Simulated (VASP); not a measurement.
# BaRhO3 (Pm-3m) in VASP: notebook, part 2 of 2

VASP 6.6.1. The steps go on from the part before.

## 3. Relaxation of cell and atoms, r2SCAN, target pressure 2 GPa, at which the enthalpy is minimised

This run uses another cell than the first one, of 13.73 Å³/atom.

POSCAR

```
BaRhO3
1.0
    4.0944550000      0.0000000000      0.0000000000
    0.0000000000      4.0944550000      0.0000000000
    0.0000000000      0.0000000000      4.0944550000
Ba Rh O
1 1 3
Direct
    0.0000000000      0.0000000000      0.0000000000
    0.5000000000      0.5000000000      0.5000000000
    0.5000000000      0.0000000000      0.5000000000
    0.0000000000      0.5000000000      0.5000000000
    0.5000000000      0.5000000000      0.0000000000
```

INCAR.step1

```
PREC = Accurate
ENCUT = 600
ISMEAR = 1
SIGMA = 0.05
LREAL = F
LASPH = T
NELM = 100
GGA = PE
ALGO = Normal
EDIFF = 1E-4
LWAVE = T
LCHARG = F
```

INCAR.step2

```
PREC = Accurate
ENCUT = 600
EDIFF = 1E-6
ISMEAR = 1
SIGMA = 0.05
LREAL = F
LASPH = T
NELM = 100
ALGO = Normal
ISIF = 3
LWAVE = F
LCHARG = F
METAGGA = R2SCAN
LMIXTAU = T
IBRION = 2
NSW = 80
EDIFFG = -0.05
PSTRESS = 20.0
ISTART = 1
```

KPOINTS

```
Automatic mesh
0
Gamma
  6 6 6
```

Potentials or basis: VASP PAW PBE potentials, release 64 (Ba_sv, Rh_pv, O).

Launch:

```bash
> cat potpaw_PBE.64/Ba_sv/POTCAR potpaw_PBE.64/Rh_pv/POTCAR potpaw_PBE.64/O/POTCAR > POTCAR
> cp INCAR.step1 INCAR
> mpirun -np 1 vasp_std > vasp.out
> cp INCAR.step2 INCAR
> mpirun -np 1 vasp_std > vasp.out
```

OUTCAR:

```text
PREC = Accurate
   ENCUT = 600
   EDIFF = 1E-6
   ISMEAR = 1
   LREAL = F
   LASPH = T
   NELM = 100
   ISIF = 3
   METAGGA = R2SCAN
   IBRION = 2
   NSW = 80
   EDIFFG = -0.05
   PSTRESS = 20.0
   ISTART = 1

 ion  position               nearest neighbor table
   1  0.000  0.000  0.000-   3 2.90   4 2.90   5 2.90   3 2.90   4 2.90   4 2.90   5 2.90   4 2.90
                             3 2.90   5 2.90   3 2.90   5 2.90   2 3.55   2 3.55   2 3.55   2 3.55
   2  0.500  0.500  0.500-   3 2.05   4 2.05   5 2.05   5 2.05   3 2.05   4 2.05   1 3.55   1 3.55
                             1 3.55   1 3.55   1 3.55   1 3.55   1 3.55   1 3.55
   3  0.500  0.000  0.500-   2 2.05   2 2.05   1 2.90   1 2.90   1 2.90   1 2.90
   4  0.000  0.500  0.500-   2 2.05   2 2.05   1 2.90   1 2.90   1 2.90   1 2.90
   5  0.500  0.500  0.000-   2 2.05   2 2.05   1 2.90   1 2.90   1 2.90   1 2.90

  LATTYP: Found a simple cubic cell.
 ALAT       =     4.0944550000

  Lattice vectors:

 A1 = (   4.0944550000,   0.0000000000,   0.0000000000)
 A2 = (   0.0000000000,   4.0944550000,   0.0000000000)
 A3 = (   0.0000000000,   0.0000000000,   4.0944550000)

Analysis of symmetry for initial positions (statically):
=====================================================================
 Subroutine PRICEL returns:
 Original cell was already a primitive cell.

 Routine SETGRP: Setting up the symmetry group for a
 simple cubic supercell.

 Subroutine GETGRP returns: Found 48 space group operations
 (whereof 48 operations were pure point group operations)
 out of a pool of 48 trial point group operations.

The static configuration has the point symmetry O_h .

Analysis of symmetry for dynamics (positions and initial velocities):
=====================================================================
 Subroutine PRICEL returns:
 Original cell was already a primitive cell.

 Routine SETGRP: Setting up the symmetry group for a
 simple cubic supercell.

[... 110 lines left out ...]
   NFREE  =      1    steps in history (QN), initial steepest desc. (CG)
   ISIF   =      3    stress and relaxation
   ISYM   =      2    0-nonsym 1-usesym 2-fastsym
   POTIM  = 0.5000    time-step for ionic-motion
   TEBEG  =    0.0;   TEEND  =   0.0 temperature during run
   PSTRESS=   20.0 pullay stress
   NELECT =      43.0000    total number of electrons
   NUPDOWN=      -1.0000    fix difference up-down
   EMIN   =  10.00;   EMAX   =-10.00  energy-range for DOS
   EFERMI =   0.00;   METHOD = LEGACY
   ISMEAR =     1;   SIGMA  =   0.05  broadening in eV -4-tet -1-fermi 0-gaus
   EFERMI_NEDOS =   21; number of points for ismear=-14 and -15
   IALGO  =     38    algorithm
   IMIX   =      4    mixing-type and parameters
     AMIX     =   0.40;   BMIX     =  1.00
     AMIX_MAG =   1.60;   BMIX_MAG =  1.00
  volume/ion in A,a.u.               =      13.73        92.64
  Fermi-wavevector in a.u.,A,eV,Ry     =   1.400774  2.647080 26.696931  1.962169
  Thomas-Fermi vector in A             =   2.523702
   LORBIT       =      0    0 simple, 1 ext, 2 COOP (PROOUT), +10 PAW based schemes
   METAGGA = R2SCAN    functional components
   LHFCALC =     F    Hartree Fock is set to
   AEXX    =    0.0000 exact exchange contribution
   IVDW    =     0    specifies the selected vdW correction
   LEPSILON=     F    determine dielectric tensor
   LRPA    =     F    only Hartree local field effects (RPA)
 conjugate gradient relaxation of ions
 non-spin polarized calculation
 Methfessel and Paxton  Order N= 1 SIGMA  =   0.05
  energy-cutoff  :      600.00
  volume of cell :       68.64
 maximum number of plane-waves:      2320
 NGX is ok and might be reduce to    36
   NGX = 17   NGY = 17   NGZ = 17

--------------------------------------- Ionic step        1  -------------------------------------------

 number of electron      42.9999986 magnetization

 Free energy of the ion-electron system (eV)
  ---------------------------------------------------
  ext. energy  EPLUGINS =         0.00000000
  ---------------------------------------------------
  free energy    TOTEN  =       -77.07987018 eV

  energy without entropy =      -77.08166639  energy(sigma->0) =      -77.08046892

------------------------ aborting loop because EDIFF is reached ----------------------------------------

  FORCE on cell =-STRESS in cart. coord.  units (eV):
  Direction    XX          YY          ZZ          XY          YZ          ZX
  --------------------------------------------------------------------------------------
  -------------------------------------------------------------------------------------
  Total       -3.4041648     -3.4041648     -3.4041648      0.0000000      0.0000000     -0.0000000
  in kB      -79.4571252    -79.4571252    -79.4571252      0.0000000      0.0000000     -0.0000000
  external PRESSURE =     -99.4571252 kB  Pullay stress =      20.0000000 kB
[... 69 lines left out ...]
--------------------------------------- Ionic step        3  -------------------------------------------

 number of electron      43.0000001 magnetization

 Free energy of the ion-electron system (eV)
  ---------------------------------------------------
  ext. energy  EPLUGINS =         0.00000000
  ---------------------------------------------------
  free energy    TOTEN  =       -77.16868219 eV

  energy without entropy =      -77.16997495  energy(sigma->0) =      -77.16911311

 E-fermi :   4.7638     XC(G=0): -12.2498

 val. band max:        4.7604670815   @ k =   0.5000   0.0000   0.0000
 cond. band min:       4.7676801557   @ k =   0.5000   0.5000   0.1667
 fundamental gap:      0.0072130742
 Fermi energy:         4.7638019098

 k-point     1 :       0.0000    0.0000    0.0000
  band No.  band energies     occupation
      1     -44.2981      2.00000
      2     -44.2981      2.00000
      3     -44.2981      2.00000
      4     -21.6995      2.00000
      5     -14.5615      2.00000
      6     -13.9507      2.00000
[... 585 lines left out ...]
  energy  without entropy=      -77.1699749546  energy(sigma->0) =      -77.16911311

  enthalpy is  TOTEN    =       -76.3648822120 eV   P V=        0.8037999731

 reached required accuracy - stopping structural energy minimisation
```

OUTCAR.step1:

```text
PREC = Accurate
   ENCUT = 600
   ISMEAR = 1
   LREAL = F
[... 788 lines left out ...]
      2.04723      2.04723      2.04723         0.000000      0.000000      0.000000
      2.04723      0.00000      2.04723         0.000000      0.000000      0.000000
      0.00000      2.04723      2.04723         0.000000      0.000000      0.000000
      2.04723      2.04723      0.00000         0.000000      0.000000      0.000000
 -----------------------------------------------------------------------------------
    total drift:                                0.000000      0.000000      0.000000

  FREE ENERGIE OF THE ION-ELECTRON SYSTEM (eV)
  ---------------------------------------------------
  free  energy   TOTEN  =       -31.6028230783 eV

  energy  without entropy=      -31.6002027995  energy(sigma->0) =      -31.60194965
```

OSZICAR.step1:

```text
N       E                     dE             d eps       ncg     rms          rms(c)
DAV:   1     0.425870162429E+03    0.42587E+03   -0.27021E+04  1000   0.192E+03
DAV:   2    -0.100312023143E+02   -0.43590E+03   -0.42916E+03  1182   0.463E+02
DAV:   3    -0.390209346805E+02   -0.28990E+02   -0.28641E+02  1119   0.114E+02
DAV:   4    -0.398807545893E+02   -0.85982E+00   -0.85652E+00  1445   0.182E+01
DAV:   5    -0.398938985031E+02   -0.13144E-01   -0.13137E-01  1278   0.200E+00    0.272E+01
DAV:   6    -0.349933321091E+02    0.49006E+01   -0.10545E+02  1030   0.624E+01    0.257E+01
DAV:   7    -0.318421327049E+02    0.31512E+01   -0.25379E+01  1062   0.415E+01    0.754E+00
DAV:   8    -0.316114355708E+02    0.23070E+00   -0.17385E+00  1147   0.117E+01    0.344E+00
DAV:   9    -0.316042796683E+02    0.71559E-02   -0.10180E-01  1178   0.267E+00    0.142E+00
DAV:  10    -0.316031287291E+02    0.11509E-02   -0.12036E-02  1234   0.108E+00    0.224E-01
DAV:  11    -0.316029271747E+02    0.20155E-03   -0.40634E-03  1075   0.599E-01    0.137E-01
DAV:  12    -0.316028264773E+02    0.10070E-03   -0.34377E-04   859   0.181E-01    0.366E-02
DAV:  13    -0.316028230783E+02    0.33990E-05   -0.70339E-05   572   0.844E-02
   1 F= -.31602823E+02 E0= -.31601950E+02  d E =-.262028E-02
```

Run time: 7.7 min. Hardware: 1 thread of Intel Xeon Platinum 8259CL at 2.50GHz (Skylake/Cascade Lake), shared host; peak memory 0.25 GiB.

What came out:

```
Free energy                                                : -77.1687 eV
Relaxed volume                                             : 12.88 Å³/atom
Relaxed cell                                               : a = 4.008 Å, b = 4.008 Å, c = 4.008 Å, α = 90.00°, β = 90.00°, γ = 90.00°
Space group after relaxing (to 0.1 Å)                      : Pm-3m (No. 221)
Energy change on relaxing (the run minimises the enthalpy) : -17.8 meV/atom
Ionic steps                                                : 3
Pressure after relaxing                                    : 1.9 GPa
Band gap on the k mesh                                     : zero (an odd number of electrons rules out a gap without spin polarisation)
```

Step by step:
| step | energy change (eV) | largest force (eV/Å) | pressure (GPa) | volume (Å³) |
| --- | --- | --- | --- | --- |
| 1 | 0.0000 | 0.0000 | -7.95 | 68.64 |
| 2 | 0.1034 | 0.0000 | 14.77 | 60.52 |
| 3 | -0.0888 | 0.0000 | 1.91 | 64.39 |

Final structure:
```cif
data_structure
_symmetry_space_group_name_H-M 'P 1'
_symmetry_Int_Tables_number 1
_cell_length_a 4.0081
_cell_length_b 4.0081
_cell_length_c 4.0081
_cell_angle_alpha 90.000
_cell_angle_beta 90.000
_cell_angle_gamma 90.000
_cell_volume 64.39
loop_
_atom_site_label
_atom_site_type_symbol
_atom_site_fract_x
_atom_site_fract_y
_atom_site_fract_z
_atom_site_occupancy
Ba1 Ba 0.00000 0.00000 0.00000 1
Rh1 Rh 0.50000 0.50000 0.50000 1
O1 O 0.50000 0.00000 0.50000 1
O2 O 0.00000 0.50000 0.50000 1
O3 O 0.50000 0.50000 0.00000 1
```

Levels at points of the mesh, in eV from the Fermi level:
| k point | band 18 | band 19 | band 20 | band 21 | band 22 | band 23 | band 24 | band 25 |
| --- | --- | --- | --- | --- | --- | --- | --- | --- |
| (0.00, 0.00, 0.00) | -2.33 | -2.33 | -1.51 | -1.51 | -1.51 | -0.52 | -0.52 | 4.65 |
| (0.50, 0.00, 0.00) | -2.86 | -2.16 | -2.16 | -0.51 | 0.00 | 0.00 | 2.69 | 6.62 |
| (0.50, 0.50, 0.00) | -2.11 | -1.31 | -0.19 | -0.19 | 0.06 | 0.96 | 5.27 | 7.45 |
| (0.50, 0.50, 0.50) | -1.22 | -1.22 | 0.59 | 0.59 | 0.59 | 5.27 | 5.27 | 6.33 |

Caveat: the cell is relaxed towards a set pressure, so the run minimises the enthalpy, not the energy; the PAW data sets were made with another functional, which shifts forces and pressure a little; spin-orbit coupling is left out, which moves the levels of the heavy elements; an odd number of electrons without spin polarisation forces a metal; a magnetic or distorted state may lie lower.
